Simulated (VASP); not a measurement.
# Os4C in VASP: relaxation of the atoms with PBEsol

Aim: the relaxation of the atoms of Os4C with PBEsol.

Program: VASP 6.6.1. These are calculated values, not measurements. Logs are shortened: lines on timing, memory, paths and dates and some standing lists are left out, and cuts for length are marked.

## (1) The cell of the first run

The cell holds a slab with vacuum, 5 atoms: a = 2.701 Å, b = 2.701 Å, c = 25.617 Å, α = 90.00°, β = 90.00°, γ = 120.00°.

## (2) Relaxation of the atoms, PBEsol

Contents of INCAR:

```
ALGO = Normal
DIPOL = 0.5 0.5 0.498
EDIFF = 1E-6
EDIFFG = -0.03
ENCUT = 520
GGA = PS
IBRION = 2
IDIPOL = 3
ISIF = 2
ISMEAR = 0
LASPH = T
LCHARG = F
LDIPOL = T
LREAL = F
LWAVE = F
NELM = 100
NSW = 90
PREC = Accurate
SIGMA = 0.1
```

Contents of KPOINTS:

```
k-points
0
Gamma
  12 12 1
```

Contents of POSCAR:

```
Os4C
1.0
    2.7013757170      0.0000000000      0.0000000000
   -1.3506878585      2.3394599961      0.0000000000
    0.0000000000      0.0000000000     25.6169921102
Os C
4 1
Selective dynamics
Direct
    0.6666666667      0.3333333333      0.3318110090  F F F
    0.3333333333      0.6666666667      0.4179126102  F F F
    0.0000000000      0.0000000000      0.5048642385  T T T
    0.6666666667      0.3333333333      0.5874816951  T T T
    0.3333333333      0.6666666667      0.6483787744  T T T
```

Potentials or basis: VASP PAW PBE potentials, release 64 (Os, C).

The run is started by

```console
$ cat potpaw_PBE.64/Os/POTCAR potpaw_PBE.64/C/POTCAR > POTCAR
$ mpirun -np 1 vasp_std > vasp.out
```

OUTCAR:

```text
EDIFF = 1E-6
   EDIFFG = -0.03
   ENCUT = 520
   GGA = PS
   IBRION = 2
   ISIF = 2
   ISMEAR = 0
   LASPH = T
   LREAL = F
   NELM = 100
   NSW = 90
   PREC = Accurate

 ion  position               nearest neighbor table
   1  0.667  0.333  0.332-   2 2.70   2 2.70   2 2.70
   2  0.333  0.667  0.418-   1 2.70   1 2.70   1 2.70   3 2.72   3 2.72   3 2.72
   3  0.000  0.000  0.505-   4 2.63   4 2.63   4 2.63   2 2.72   2 2.72   2 2.72
   4  0.667  0.333  0.587-   5 2.21   5 2.21   5 2.21   3 2.63   3 2.63   3 2.63
   5  0.333  0.667  0.648-   4 2.21   4 2.21   4 2.21

  LATTYP: Found a hexagonal cell.
 ALAT       =     2.7013757170
 C/A-ratio  =     9.4829430608

  Lattice vectors:

 A1 = (   2.7013757170,   0.0000000000,   0.0000000000)
 A2 = (  -1.3506878585,   2.3394599961,   0.0000000000)
 A3 = (   0.0000000000,   0.0000000000,  25.6169921102)

Analysis of symmetry for initial positions (statically):
=====================================================================
 Subroutine PRICEL returns:
 Original cell was already a primitive cell.

 Routine SETGRP: Setting up the symmetry group for a
 hexagonal supercell.

 Subroutine GETGRP returns: Found  6 space group operations
 (whereof  6 operations were pure point group operations)
 out of a pool of 24 trial point group operations.

The static configuration has the point symmetry C_3v.

Analysis of symmetry for dynamics (positions and initial velocities):
=====================================================================
 Subroutine PRICEL returns:
 Original cell was already a primitive cell.

 Routine SETGRP: Setting up the symmetry group for a
 hexagonal supercell.

 Subroutine GETGRP returns: Found  6 space group operations
 (whereof  6 operations were pure point group operations)
 out of a pool of 24 trial point group operations.

The dynamic configuration has the point symmetry C_3v.

Analysis of constrained symmetry for selective dynamics:
=====================================================================
 Subroutine PRICEL returns:
 Original cell was already a primitive cell.

 Routine SETGRP: Setting up the symmetry group for a
 hexagonal supercell.

 Subroutine GETGRP returns: Found  6 space group operations
 (whereof  6 operations were pure point group operations)
 out of a pool of 24 trial point group operations.

The constrained configuration has the point symmetry C_3v.

 Subroutine INISYM returns: Found  6 space group operations
 (whereof  6 operations are pure point group operations),
 and found     1 'primitive' translations

----------------------------------------------------------------------------------------

                                     Primitive cell

  volume of cell :     161.8933

  direct lattice vectors                    reciprocal lattice vectors
     2.701375717  0.000000000  0.000000000     0.370181754  0.213724535  0.000000000
    -1.350687858  2.339459996  0.000000000     0.000000000  0.427449070  0.000000000
     0.000000000  0.000000000 25.616992110     0.000000000  0.000000000  0.039036589

  length of vectors
     2.701375717  2.701375717 25.616992110     0.427449070  0.427449070  0.039036589

  position of ions in fractional coordinates (direct lattice)
     0.666666667  0.333333333  0.331811009
     0.333333333  0.666666667  0.417912610
     0.000000000  0.000000000  0.504864238
     0.666666667  0.333333333  0.587481695
     0.333333333  0.666666667  0.648378774

  ion indices of the primitive-cell ions
   primitive index   ion index
                 1           1
                 2           2
                 3           3
                 4           4
                 5           5

----------------------------------------------------------------------------------------

 KPOINTS: k-points

Automatic generation of k-mesh.
 Grid dimensions read from file:
 generate k-points for:   12   12    1

 Generating k-lattice:

  Cartesian coordinates                     Fractional coordinates (reciprocal lattice)
     0.030848479  0.017810378  0.000000000     0.083333333  0.000000000  0.000000000
     0.000000000  0.035620756  0.000000000     0.000000000  0.083333333  0.000000000
     0.000000000  0.000000000  0.039036589     0.000000000  0.000000000  1.000000000

  Length of vectors
     0.035620756  0.035620756  0.039036589

  Shift w.r.t. Gamma in fractional coordinates (k-lattice)
     0.000000000  0.000000000  0.000000000

 Subroutine IBZKPT returns following result:
 ===========================================

 Found     19 irreducible k-points:

 Following reciprocal coordinates:
            Coordinates               Weight
  0.000000  0.000000  0.000000      1.000000
  0.083333  0.000000  0.000000      6.000000
  0.166667 -0.000000  0.000000      6.000000
  0.250000  0.000000  0.000000      6.000000
  0.333333 -0.000000  0.000000      6.000000
  0.416667  0.000000  0.000000      6.000000
[... 11 lines left out ...]
  0.333333  0.250000  0.000000     12.000000
  0.333333  0.333333  0.000000      2.000000
   k-points           NKPTS =     19   k-points in BZ     NKDIM =     19   number of bands    NBANDS=     22
   number of dos      NEDOS =    301   number of ions     NIONS =      5
   total plane-waves  NPLWV =  76800
   dimension x,y,z NGX =    20 NGY =   20 NGZ =  192
   dimension x,y,z NGXF=    40 NGYF=   40 NGZF=  384
   ions per type =               4   1
   NGX,Y,Z   is equivalent  to a cutoff of  12.31, 12.31, 12.46 a.u.
   NGXF,Y,Z  is equivalent  to a cutoff of  24.62, 24.62, 24.92 a.u.
 SYSTEM =  unknown system
   PREC   = accura    normal or accurate (medium, high low for compatibility)
   ISTART =      0    job   : 0-new  1-cont  2-samecut
   ICHARG =      2    charge: 1-file 2-atom 10-const
   ISPIN  =      1    spin polarized calculation?
   LNONCOLLINEAR =      F non collinear calculations
   LSORBIT =      F    spin-orbit coupling
   LASPH  =      T    aspherical Exc in radial PAW
   ENCUT  =  520.0 eV  38.22 Ry    6.18 a.u.   5.02  5.02 47.63*2*pi/ulx,y,z
   NELM   =    100;   NELMIN=  2; NELMDL= -5     # of ELM steps
   EDIFF  = 0.1E-05   stopping-criterion for ELM
   LREAL  =      F    real-space projection
   EDIFFG = -.3E-01   stopping-criterion for IOM
   NSW    =     90    number of steps for IOM
   IBRION =      2    ionic relax: 0-MD 1-quasi-New 2-CG
   NFREE  =      1    steps in history (QN), initial steepest desc. (CG)
   ISIF   =      2    stress and relaxation
   ISYM   =      2    0-nonsym 1-usesym 2-fastsym
   POTIM  = 0.5000    time-step for ionic-motion
   TEBEG  =    0.0;   TEEND  =   0.0 temperature during run
   PSTRESS=    0.0 pullay stress
   NELECT =      36.0000    total number of electrons
   NUPDOWN=      -1.0000    fix difference up-down
   EMIN   =  10.00;   EMAX   =-10.00  energy-range for DOS
   EFERMI =   0.00;   METHOD = LEGACY
   ISMEAR =     0;   SIGMA  =   0.10  broadening in eV -4-tet -1-fermi 0-gaus
   EFERMI_NEDOS =   21; number of points for ismear=-14 and -15
   IALGO  =     38    algorithm
   IMIX   =      4    mixing-type and parameters
     AMIX     =   0.40;   BMIX     =  1.00
     AMIX_MAG =   1.60;   BMIX_MAG =  1.00
  volume/ion in A,a.u.               =      32.38       218.50
  Fermi-wavevector in a.u.,A,eV,Ry     =   0.991820  1.874268 13.384138  0.983706
  Thomas-Fermi vector in A             =   2.123588
   LORBIT       =      0    0 simple, 1 ext, 2 COOP (PROOUT), +10 PAW based schemes
   GGA     = PS    functional components
   LHFCALC =     F    Hartree Fock is set to
   AEXX    =    0.0000 exact exchange contribution
   IVDW    =     0    specifies the selected vdW correction
   LEPSILON=     F    determine dielectric tensor
   LRPA    =     F    only Hartree local field effects (RPA)
 conjugate gradient relaxation of ions
 non-spin polarized calculation
 Gauss-broadening in eV      SIGMA  =   0.10
  energy-cutoff  :      520.00
  volume of cell :      161.89
 maximum number of plane-waves:      4405
 NGX is ok and might be reduce to    20
   NGX =  9   NGY =  9   NGZ = 95

--------------------------------------- Ionic step        1  -------------------------------------------

 number of electron      36.0000002 magnetization

 Free energy of the ion-electron system (eV)
  ---------------------------------------------------
  ext. energy  EPLUGINS =         0.00000000
  ---------------------------------------------------
  free energy    TOTEN  =       -52.78813302 eV

  energy without entropy =      -52.76372688  energy(sigma->0) =      -52.77592995

------------------------ aborting loop because EDIFF is reached ----------------------------------------

  FORCE on cell =-STRESS in cart. coord.  units (eV):
  Direction    XX          YY          ZZ          XY          YZ          ZX
  --------------------------------------------------------------------------------------
  -------------------------------------------------------------------------------------
  Total       -1.9202117     -1.9202117     -2.1856784      0.0000000      0.0000000     -0.0000000
  in kB      -19.0033839    -19.0033839    -21.6305763      0.0000000      0.0000000     -0.0000000
  external PRESSURE =     -19.8791147 kB  Pullay stress =       0.0000000 kB
[... 20 lines left out ...]
  FREE ENERGIE OF THE ION-ELECTRON SYSTEM (eV)
  ---------------------------------------------------
  free  energy   TOTEN  =       -52.7881330174 eV

  energy  without entropy=      -52.7637268812  energy(sigma->0) =      -52.77592995

 dipolmoment           0.000000      0.000000     -0.040113 electrons x Angstroem

--------------------------------------- Ionic step        2  -------------------------------------------

 number of electron      36.0000001 magnetization

------------------------ aborting loop because EDIFF is reached ----------------------------------------
[... 34 lines left out ...]
--------------------------------------- Ionic step        3  -------------------------------------------

 number of electron      36.0000002 magnetization

 E-fermi :  -0.0706     XC(G=0):  -6.1148

 val. band max:       -0.0784044328   @ k =   0.2500   0.0000   0.0000
 cond. band min:      -0.0618626036   @ k =   0.0833   0.0833   0.0000
 fundamental gap:      0.0165418292
 Fermi energy:        -0.0706013569

 k-point     1 :       0.0000    0.0000    0.0000
  band No.  band energies     occupation
      1     -13.7122      2.00000
      2     -10.3102      2.00000
      3      -8.4443      2.00000
      4      -7.7148      2.00000
      5      -7.2761      2.00000
      6      -4.3599      2.00000
[... 496 lines left out ...]
  FREE ENERGIE OF THE ION-ELECTRON SYSTEM (eV)
  ---------------------------------------------------
  free  energy   TOTEN  =       -53.6067910612 eV

  energy  without entropy=      -53.5809773106  energy(sigma->0) =      -53.59388419

[... ionic steps 4 to 12 ...]

--------------------------------------- Ionic step       13  -------------------------------------------

 number of electron      36.0000002 magnetization

------------------------ aborting loop because EDIFF is reached ----------------------------------------
[... 73 lines left out ...]
--------------------------------------- Ionic step       15  -------------------------------------------

 number of electron      36.0000002 magnetization

 dipolmoment           0.000000      0.000000      0.016433 electrons x Angstroem

 Free energy of the ion-electron system (eV)
  ---------------------------------------------------
  ext. energy  EPLUGINS =         0.00000000
  ---------------------------------------------------
  free energy    TOTEN  =       -53.64053314 eV

  energy without entropy =      -53.61703514  energy(sigma->0) =      -53.62878414

 E-fermi :   0.0085     XC(G=0):  -6.0920

 val. band max:       -0.0009113387   @ k =   0.2500   0.1667   0.0000
 cond. band min:       0.0121523202   @ k =   0.0833   0.0833   0.0000
 fundamental gap:      0.0130636589
 Fermi energy:         0.0085498698

 k-point     1 :       0.0000    0.0000    0.0000
  band No.  band energies     occupation
      1     -13.8520      2.00000
      2     -10.1842      2.00000
      3      -8.4039      2.00000
      4      -7.6163      2.00000
      5      -7.3266      2.00000
      6      -4.5919      2.00000
[... 464 lines left out ...]
     21       1.4455      0.00000
     22       1.8333      0.00000

------------------------ aborting loop because EDIFF is reached ----------------------------------------

 vacuum level on the upper side and lower side of the slab       (xc-potential included)         0.108        -0.352

  FORCE on cell =-STRESS in cart. coord.  units (eV):
  Direction    XX          YY          ZZ          XY          YZ          ZX
  --------------------------------------------------------------------------------------
  -------------------------------------------------------------------------------------
  Total        2.7620919      2.7620919     -2.3125775      0.0000000     -0.0000000     -0.0000000
  in kB       27.3350550     27.3350550    -22.8864339      0.0000000     -0.0000000     -0.0000000
  external PRESSURE =      10.5945587 kB  Pullay stress =       0.0000000 kB
[... 20 lines left out ...]
  FREE ENERGIE OF THE ION-ELECTRON SYSTEM (eV)
  ---------------------------------------------------
  free  energy   TOTEN  =       -53.6405331374 eV

  energy  without entropy=      -53.6170351373  energy(sigma->0) =      -53.62878414

 reached required accuracy - stopping structural energy minimisation

 vacuum level on the upper side and lower side of the slab         5.857         5.385
```

It took 24 min on 1 thread of AMD EPYC 7R43 (Zen 3), shared host; peak memory 0.25 GiB.

Results:

* Free energy: -53.6405 eV
* Energy gained by relaxing: 170.5 meV/atom
* Ionic steps: 15
* Band gap on the k mesh: zero (bands 18 and 19 overlap by 2.70 eV)

The path:
| step | energy change (eV) | largest force on free atoms (eV/Å) | pressure (GPa) |
| --- | --- | --- | --- |
| 1 | 0.0000 | 4.4366 | -1.99 |
| 2 | -0.8181 | 0.9766 | 0.71 |
| 3 | -0.8187 | 0.9092 | 0.55 |
| 4 | -0.8448 | 0.5146 | 1.20 |
| 5 | -0.8451 | 0.4560 | 1.20 |
| 6 | -0.8510 | 0.1296 | 0.66 |
| 7 | -0.8516 | 0.0539 | 0.76 |
| 8 | -0.8516 | 0.0577 | 0.75 |
| 9 | -0.8518 | 0.0441 | 0.81 |
| 10 | -0.8522 | 0.0465 | 0.93 |
| 11 | -0.8519 | 0.1074 | 1.19 |
| 12 | -0.8522 | 0.0556 | 1.01 |
| 13 | -0.8523 | 0.0480 | 1.02 |
| 14 | -0.8524 | 0.0333 | 1.03 |
| 15 | -0.8524 | 0.0139 | 1.06 |

Final structure:
```
Os C
1.0
     2.70138    0.00000    0.00000
    -1.35069    2.33946    0.00000
     0.00000    0.00000   25.61699
Os C
4 1
Direct
  0.66667 0.33333 0.33181
  0.33333 0.66667 0.41791
  0.00000 0.00000 0.50228
  0.66667 0.33333 0.59514
  0.33333 0.66667 0.64242
```

Levels at points of the mesh, in eV from the Fermi level:
```
           k point  band 16  band 17  band 18  band 19  band 20  band 21
(0.00, 0.00, 0.00)    -2.20    -0.77    -0.77    -0.18    -0.06    -0.06
(0.50, 0.00, 0.00)     0.33     0.80     1.56     1.98     2.33     2.48
```

Caveat: the PAW data sets were made with another functional, which shifts forces and pressure a little; spin-orbit coupling is left out, which moves the levels of the heavy elements.
